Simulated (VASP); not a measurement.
# ReB2 (P6_3/mmc) in VASP: single point with r2SCAN

Aim: the single point of ReB2 with r2SCAN.

Everything below comes from runs of VASP 6.6.1. Logs are shortened: lines on timing, memory, paths and dates and some standing lists are left out, and cuts for length are marked.

### 1 The structure

It takes space group P6_3/mmc (No. 194, hexagonal). Conventional cell: a = 2.902 Å, b = 2.902 Å, c = 7.463 Å, α = 90.00°, β = 90.00°, γ = 120.00°. Re (site symmetry -6m2) is surrounded by 8 B at 2.22 to 2.25 Å. B (site symmetry 3m) is surrounded by 3 B at 1.82 Å.

### 2 Single point, r2SCAN

File POSCAR:

```
ReB2
1.0
    2.9021073340      0.0000000000      0.0000000000
   -1.4510536670      2.5132986757      0.0000000000
    0.0000000000      0.0000000000      7.4631756658
Re B
2 4
Direct
    0.3333333333      0.6666666667      0.2500000000
    0.6666666667      0.3333333333      0.7500000000
    0.3333333333      0.6666666667      0.5479553835
    0.6666666667      0.3333333333      0.0479553835
    0.3333333333      0.6666666667      0.9520446165
    0.6666666667      0.3333333333      0.4520446165
```

File INCAR.step1:

```
SYSTEM = ReB2
PREC = Accurate ; ENCUT = 520
ISMEAR = 0 ; SIGMA = 0.1
LREAL = .False. ; LASPH = .True.
NELM = 100 ; NBANDS = 22
GGA = PE ; ALGO = Normal
EDIFF = 1E-4 ; LWAVE = .True.
LCHARG = .False.
```

File INCAR.step2:

```
SYSTEM = ReB2
PREC = Accurate ; ENCUT = 520
EDIFF = 1E-7 ; ISMEAR = 0
SIGMA = 0.1 ; LREAL = .False.
LASPH = .True. ; NELM = 100
ALGO = Normal ; ISIF = 2
LWAVE = .False. ; LCHARG = .False.
METAGGA = R2SCAN ; LMIXTAU = .True.
NBANDS = 22 ; ISTART = 1
```

File KPOINTS:

```
regular mesh
0
Gamma
  15 15 6
  0 0 0
```

Potentials or basis: VASP PAW PBE potentials, release 64 (Re, B).

Started as:

```bash
cat potpaw_PBE.64/Re/POTCAR potpaw_PBE.64/B/POTCAR > POTCAR
cp INCAR.step1 INCAR
mpirun -np 1 vasp_std > vasp.out
cp INCAR.step2 INCAR
mpirun -np 1 vasp_std > vasp.out
```

OUTCAR:

```text
SYSTEM = ReB2
   PREC = Accurate
   ENCUT = 520
   EDIFF = 1E-7
   ISMEAR = 0
   LREAL = .False.
   LASPH = .True.
   NELM = 100
   ISIF = 2
   METAGGA = R2SCAN
   ISTART = 1

 ion  position               nearest neighbor table
   1  0.333  0.667  0.250-   3 2.22   5 2.22   4 2.25   6 2.25   4 2.25   6 2.25   4 2.25   6 2.25

   2  0.667  0.333  0.750-   4 2.22   6 2.22   3 2.25   5 2.25   3 2.25   5 2.25   5 2.25   3 2.25

   3  0.333  0.667  0.548-   6 1.82   6 1.82   6 1.82   1 2.22   2 2.25   2 2.25   2 2.25
   4  0.667  0.333  0.048-   5 1.82   5 1.82   5 1.82   2 2.22   1 2.25   1 2.25   1 2.25
   5  0.333  0.667  0.952-   4 1.82   4 1.82   4 1.82   1 2.22   2 2.25   2 2.25   2 2.25
   6  0.667  0.333  0.452-   3 1.82   3 1.82   3 1.82   2 2.22   1 2.25   1 2.25   1 2.25

  LATTYP: Found a hexagonal cell.
 ALAT       =     2.9021073340
 C/A-ratio  =     2.5716401245

  Lattice vectors:

 A1 = (   2.9021073340,   0.0000000000,   0.0000000000)
 A2 = (  -1.4510536670,   2.5132986757,   0.0000000000)
 A3 = (   0.0000000000,   0.0000000000,   7.4631756658)

Analysis of symmetry for initial positions (statically):
=====================================================================
 Subroutine PRICEL returns:
 Original cell was already a primitive cell.

 Routine SETGRP: Setting up the symmetry group for a
 hexagonal supercell.

 Subroutine GETGRP returns: Found 24 space group operations
 (whereof 12 operations were pure point group operations)
 out of a pool of 24 trial point group operations.

The static configuration has the point symmetry D_3d.
 The point group associated with its full space group is D_6h.

Analysis of symmetry for dynamics (positions and initial velocities):
=====================================================================
 Subroutine PRICEL returns:
 Original cell was already a primitive cell.

 Routine SETGRP: Setting up the symmetry group for a
 hexagonal supercell.

 Subroutine GETGRP returns: Found 24 space group operations
 (whereof 12 operations were pure point group operations)
 out of a pool of 24 trial point group operations.

The dynamic configuration has the point symmetry D_3d.
 The point group associated with its full space group is D_6h.

 Subroutine INISYM returns: Found 24 space group operations
 (whereof 12 operations are pure point group operations),
 and found     1 'primitive' translations

----------------------------------------------------------------------------------------

                                     Primitive cell

  volume of cell :      54.4354

  direct lattice vectors                    reciprocal lattice vectors
     2.902107334  0.000000000  0.000000000     0.344577193  0.198941735  0.000000000
    -1.451053667  2.513298676  0.000000000     0.000000000  0.397883471  0.000000000
     0.000000000  0.000000000  7.463175666     0.000000000  0.000000000  0.133991218

  length of vectors
     2.902107334  2.902107334  7.463175666     0.397883471  0.397883471  0.133991218

  position of ions in fractional coordinates (direct lattice)
     0.333333333  0.666666667  0.250000000
     0.666666667  0.333333333  0.750000000
     0.333333333  0.666666667  0.547955384
     0.666666667  0.333333333  0.047955384
     0.333333333  0.666666667  0.952044616
     0.666666667  0.333333333  0.452044616

  ion indices of the primitive-cell ions
   primitive index   ion index
                 1           1
                 2           2
                 3           3
                 4           4
                 5           5
                 6           6

----------------------------------------------------------------------------------------

 KPOINTS: regular mesh

Automatic generation of k-mesh.
 Grid dimensions read from file:
 generate k-points for:   15   15    6

 Generating k-lattice:

  Cartesian coordinates                     Fractional coordinates (reciprocal lattice)
     0.022971813  0.013262782  0.000000000     0.066666667  0.000000000  0.000000000
     0.000000000  0.026525565  0.000000000     0.000000000  0.066666667  0.000000000
     0.000000000  0.000000000  0.022331870     0.000000000  0.000000000  0.166666667

  Length of vectors
     0.026525565  0.026525565  0.022331870

  Shift w.r.t. Gamma in fractional coordinates (k-lattice)
     0.000000000  0.000000000  0.000000000

 Subroutine IBZKPT returns following result:
 ===========================================

 Found    108 irreducible k-points:

 Following reciprocal coordinates:
            Coordinates               Weight
  0.000000  0.000000  0.000000      1.000000
  0.066667 -0.000000  0.000000      6.000000
  0.133333  0.000000  0.000000      6.000000
  0.200000  0.000000  0.000000      6.000000
  0.266667  0.000000  0.000000      6.000000
  0.333333 -0.000000  0.000000      6.000000
[... 16 lines left out ...]
  0.333333  0.200000  0.000000     12.000000
  0.400000  0.200000  0.000000      6.000000
 [... further k-points ...]
   k-points           NKPTS =    108   k-points in BZ     NKDIM =    108   number of bands    NBANDS=     22
   number of dos      NEDOS =    301   number of ions     NIONS =      6
   total plane-waves  NPLWV =  32256
   dimension x,y,z NGX =    24 NGY =   24 NGZ =   56
   dimension x,y,z NGXF=    48 NGYF=   48 NGZF=  112
   ions per type =               2   4
   NGX,Y,Z   is equivalent  to a cutoff of  13.75, 13.75, 12.47 a.u.
   NGXF,Y,Z  is equivalent  to a cutoff of  27.50, 27.50, 24.95 a.u.
 SYSTEM =  ReB2
   PREC   = accura    normal or accurate (medium, high low for compatibility)
   ISTART =      1    job   : 0-new  1-cont  2-samecut
   ICHARG =      0    charge: 1-file 2-atom 10-const
   ISPIN  =      1    spin polarized calculation?
   LNONCOLLINEAR =      F non collinear calculations
   LSORBIT =      F    spin-orbit coupling
   LASPH  =      T    aspherical Exc in radial PAW
   ENCUT  =  520.0 eV  38.22 Ry    6.18 a.u.   5.40  5.40 13.88*2*pi/ulx,y,z
   NELM   =    100;   NELMIN=  2; NELMDL=  0     # of ELM steps
   EDIFF  = 0.1E-06   stopping-criterion for ELM
   LREAL  =      F    real-space projection
   EDIFFG = 0.1E-05   stopping-criterion for IOM
   NSW    =      0    number of steps for IOM
   IBRION =     -1    ionic relax: 0-MD 1-quasi-New 2-CG
   NFREE  =      0    steps in history (QN), initial steepest desc. (CG)
   ISIF   =      2    stress and relaxation
   ISYM   =      2    0-nonsym 1-usesym 2-fastsym
   POTIM  = 0.5000    time-step for ionic-motion
   TEBEG  =    0.0;   TEEND  =   0.0 temperature during run
   PSTRESS=    0.0 pullay stress
   NELECT =      26.0000    total number of electrons
   NUPDOWN=      -1.0000    fix difference up-down
   EMIN   =  10.00;   EMAX   =-10.00  energy-range for DOS
   EFERMI =   0.00;   METHOD = LEGACY
   ISMEAR =     0;   SIGMA  =   0.10  broadening in eV -4-tet -1-fermi 0-gaus
   EFERMI_NEDOS =   21; number of points for ismear=-14 and -15
   IALGO  =     38    algorithm
   IMIX   =      4    mixing-type and parameters
     AMIX     =   0.40;   BMIX     =  1.00
     AMIX_MAG =   1.60;   BMIX_MAG =  1.00
  volume/ion in A,a.u.               =       9.07        61.22
  Fermi-wavevector in a.u.,A,eV,Ry     =   1.279692  2.418268 22.281067  1.637612
  Thomas-Fermi vector in A             =   2.412163
   LORBIT       =      0    0 simple, 1 ext, 2 COOP (PROOUT), +10 PAW based schemes
   METAGGA = R2SCAN    functional components
   LHFCALC =     F    Hartree Fock is set to
   AEXX    =    0.0000 exact exchange contribution
   IVDW    =     0    specifies the selected vdW correction
   LEPSILON=     F    determine dielectric tensor
   LRPA    =     F    only Hartree local field effects (RPA)
 non-spin polarized calculation
 Gauss-broadening in eV      SIGMA  =   0.10
  energy-cutoff  :      520.00
  volume of cell :       54.44
 maximum number of plane-waves:      1504
 NGX is ok and might be reduce to    24
   NGX = 11   NGY = 11   NGZ = 27

 number of electron      25.9999999 magnetization

 Free energy of the ion-electron system (eV)
  ---------------------------------------------------
  ext. energy  EPLUGINS =         0.00000000
  ---------------------------------------------------
  free energy    TOTEN  =      -136.92460424 eV

  energy without entropy =     -136.91882883  energy(sigma->0) =     -136.92171653

 E-fermi :   7.9452     XC(G=0): -14.1822

 val. band max:        7.9326910312   @ k =   0.3333   0.2000   0.3333
 cond. band min:       7.9517600679   @ k =   0.2000   0.2000   0.3333
 fundamental gap:      0.0190690367
 Fermi energy:         7.9451538265

 k-point     1 :       0.0000    0.0000    0.0000
  band No.  band energies     occupation
      1      -7.0816      2.00000
      2      -4.7992      2.00000
      3      -2.5207      2.00000
      4       0.6966      2.00000
      5       4.2189      2.00000
      6       4.2724      2.00000
[... 14 lines left out ...]
     21      15.0959      0.00000
     22      15.0959      0.00000

 k-point     2 :       0.0667   -0.0000    0.0000
  band No.  band energies     occupation
      1      -6.9794      2.00000
      2      -4.7398      2.00000
      3      -2.3710      2.00000
      4       0.8253      2.00000
      5       3.9804      2.00000
      6       4.1618      2.00000
[... 14 lines left out ...]
     21      15.0878      0.00000
     22      15.4016      0.00000

 k-point     3 :       0.1333    0.0000    0.0000
  band No.  band energies     occupation
      1      -6.6784      2.00000
      2      -4.5622      2.00000
      3      -1.9414      2.00000
      4       1.1835      2.00000
      5       3.3164      2.00000
      6       3.8571      2.00000
[... 14 lines left out ...]
     21      14.9974      0.00000
     22      16.2399      0.00000
[... 476 lines left out ...]
 k-point    23 :       0.3333    0.2000    0.0000
  band No.  band energies     occupation
      1      -2.8779      2.00000
      2      -1.9454      2.00000
      3      -0.3435      2.00000
      4      -0.3366      2.00000
      5       1.3085      2.00000
      6       1.5033      2.00000
[... 14 lines left out ...]
     21      16.3485      0.00000
     22      16.9392      0.00000

 k-point    24 :       0.4000    0.2000    0.0000
  band No.  band energies     occupation
      1      -2.3224      2.00000
      2      -1.2146      2.00000
      3      -1.1173      2.00000
      4      -0.9250      2.00000
      5       1.3291      2.00000
      6       1.4132      2.00000
[... 14 lines left out ...]
     21      17.0238      0.00000
     22      17.1600      0.00000

 [... further k-points ...]

------------------------ aborting loop because EDIFF is reached ----------------------------------------

  FORCE on cell =-STRESS in cart. coord.  units (eV):
  Direction    XX          YY          ZZ          XY          YZ          ZX
  --------------------------------------------------------------------------------------
  -------------------------------------------------------------------------------------
  Total        0.4270521      0.4270521      0.7497556      0.0000000      0.0000000      0.0000000
  in kB       12.5692741     12.5692741     22.0672920      0.0000000      0.0000000      0.0000000
  external PRESSURE =      15.7352801 kB  Pullay stress =       0.0000000 kB

 VOLUME and BASIS-vectors are now :
 -----------------------------------------------------------------------------
  energy-cutoff  :      520.00
  volume of cell :       54.44
      direct lattice vectors                 reciprocal lattice vectors
     2.902107334  0.000000000  0.000000000     0.344577193  0.198941735  0.000000000
    -1.451053667  2.513298676  0.000000000     0.000000000  0.397883471  0.000000000
     0.000000000  0.000000000  7.463175666     0.000000000  0.000000000  0.133991218

 POSITION                                       TOTAL-FORCE (eV/Angst)
 -----------------------------------------------------------------------------------
     -0.00000      1.67553      1.86579         0.000000     -0.000000      0.000000
      1.45105      0.83777      5.59738        -0.000000      0.000000      0.000000
     -0.00000      1.67553      4.08949         0.000000     -0.000000     -0.018231
      1.45105      0.83777      0.35790        -0.000000      0.000000     -0.018231
     -0.00000      1.67553      7.10528         0.000000      0.000000      0.018231
      1.45105      0.83777      3.37369        -0.000000      0.000000      0.018231
 -----------------------------------------------------------------------------------
    total drift:                               -0.000000      0.000000     -0.000000

  FREE ENERGIE OF THE ION-ELECTRON SYSTEM (eV)
  ---------------------------------------------------
  free  energy   TOTEN  =      -136.9246042390 eV

  energy  without entropy=     -136.9188288284  energy(sigma->0) =     -136.92171653
```

Wall time 5.6 min (1 thread of Intel Xeon 6975P-C (Granite Rapids), shared host); peak memory 0.26 GiB.

Results:

```yaml
Free_energy: -136.9246 eV
Pressure: 1.6 GPa
Largest_force: 0.018 eV/Å
Band_gap_on_the_k_mesh: none (metal or under the smearing width)
```

Forces on the atoms (eV/Å):
```
Re   0.000  0.000  0.000
Re   0.000  0.000  0.000
B    0.000  0.000 -0.018
B    0.000  0.000 -0.018
B    0.000  0.000  0.018
B    0.000  0.000  0.018
```

Caveat: the PAW data sets were made with another functional, which shifts forces and pressure a little. Spin-orbit coupling is left out, which matters for the levels of Re.
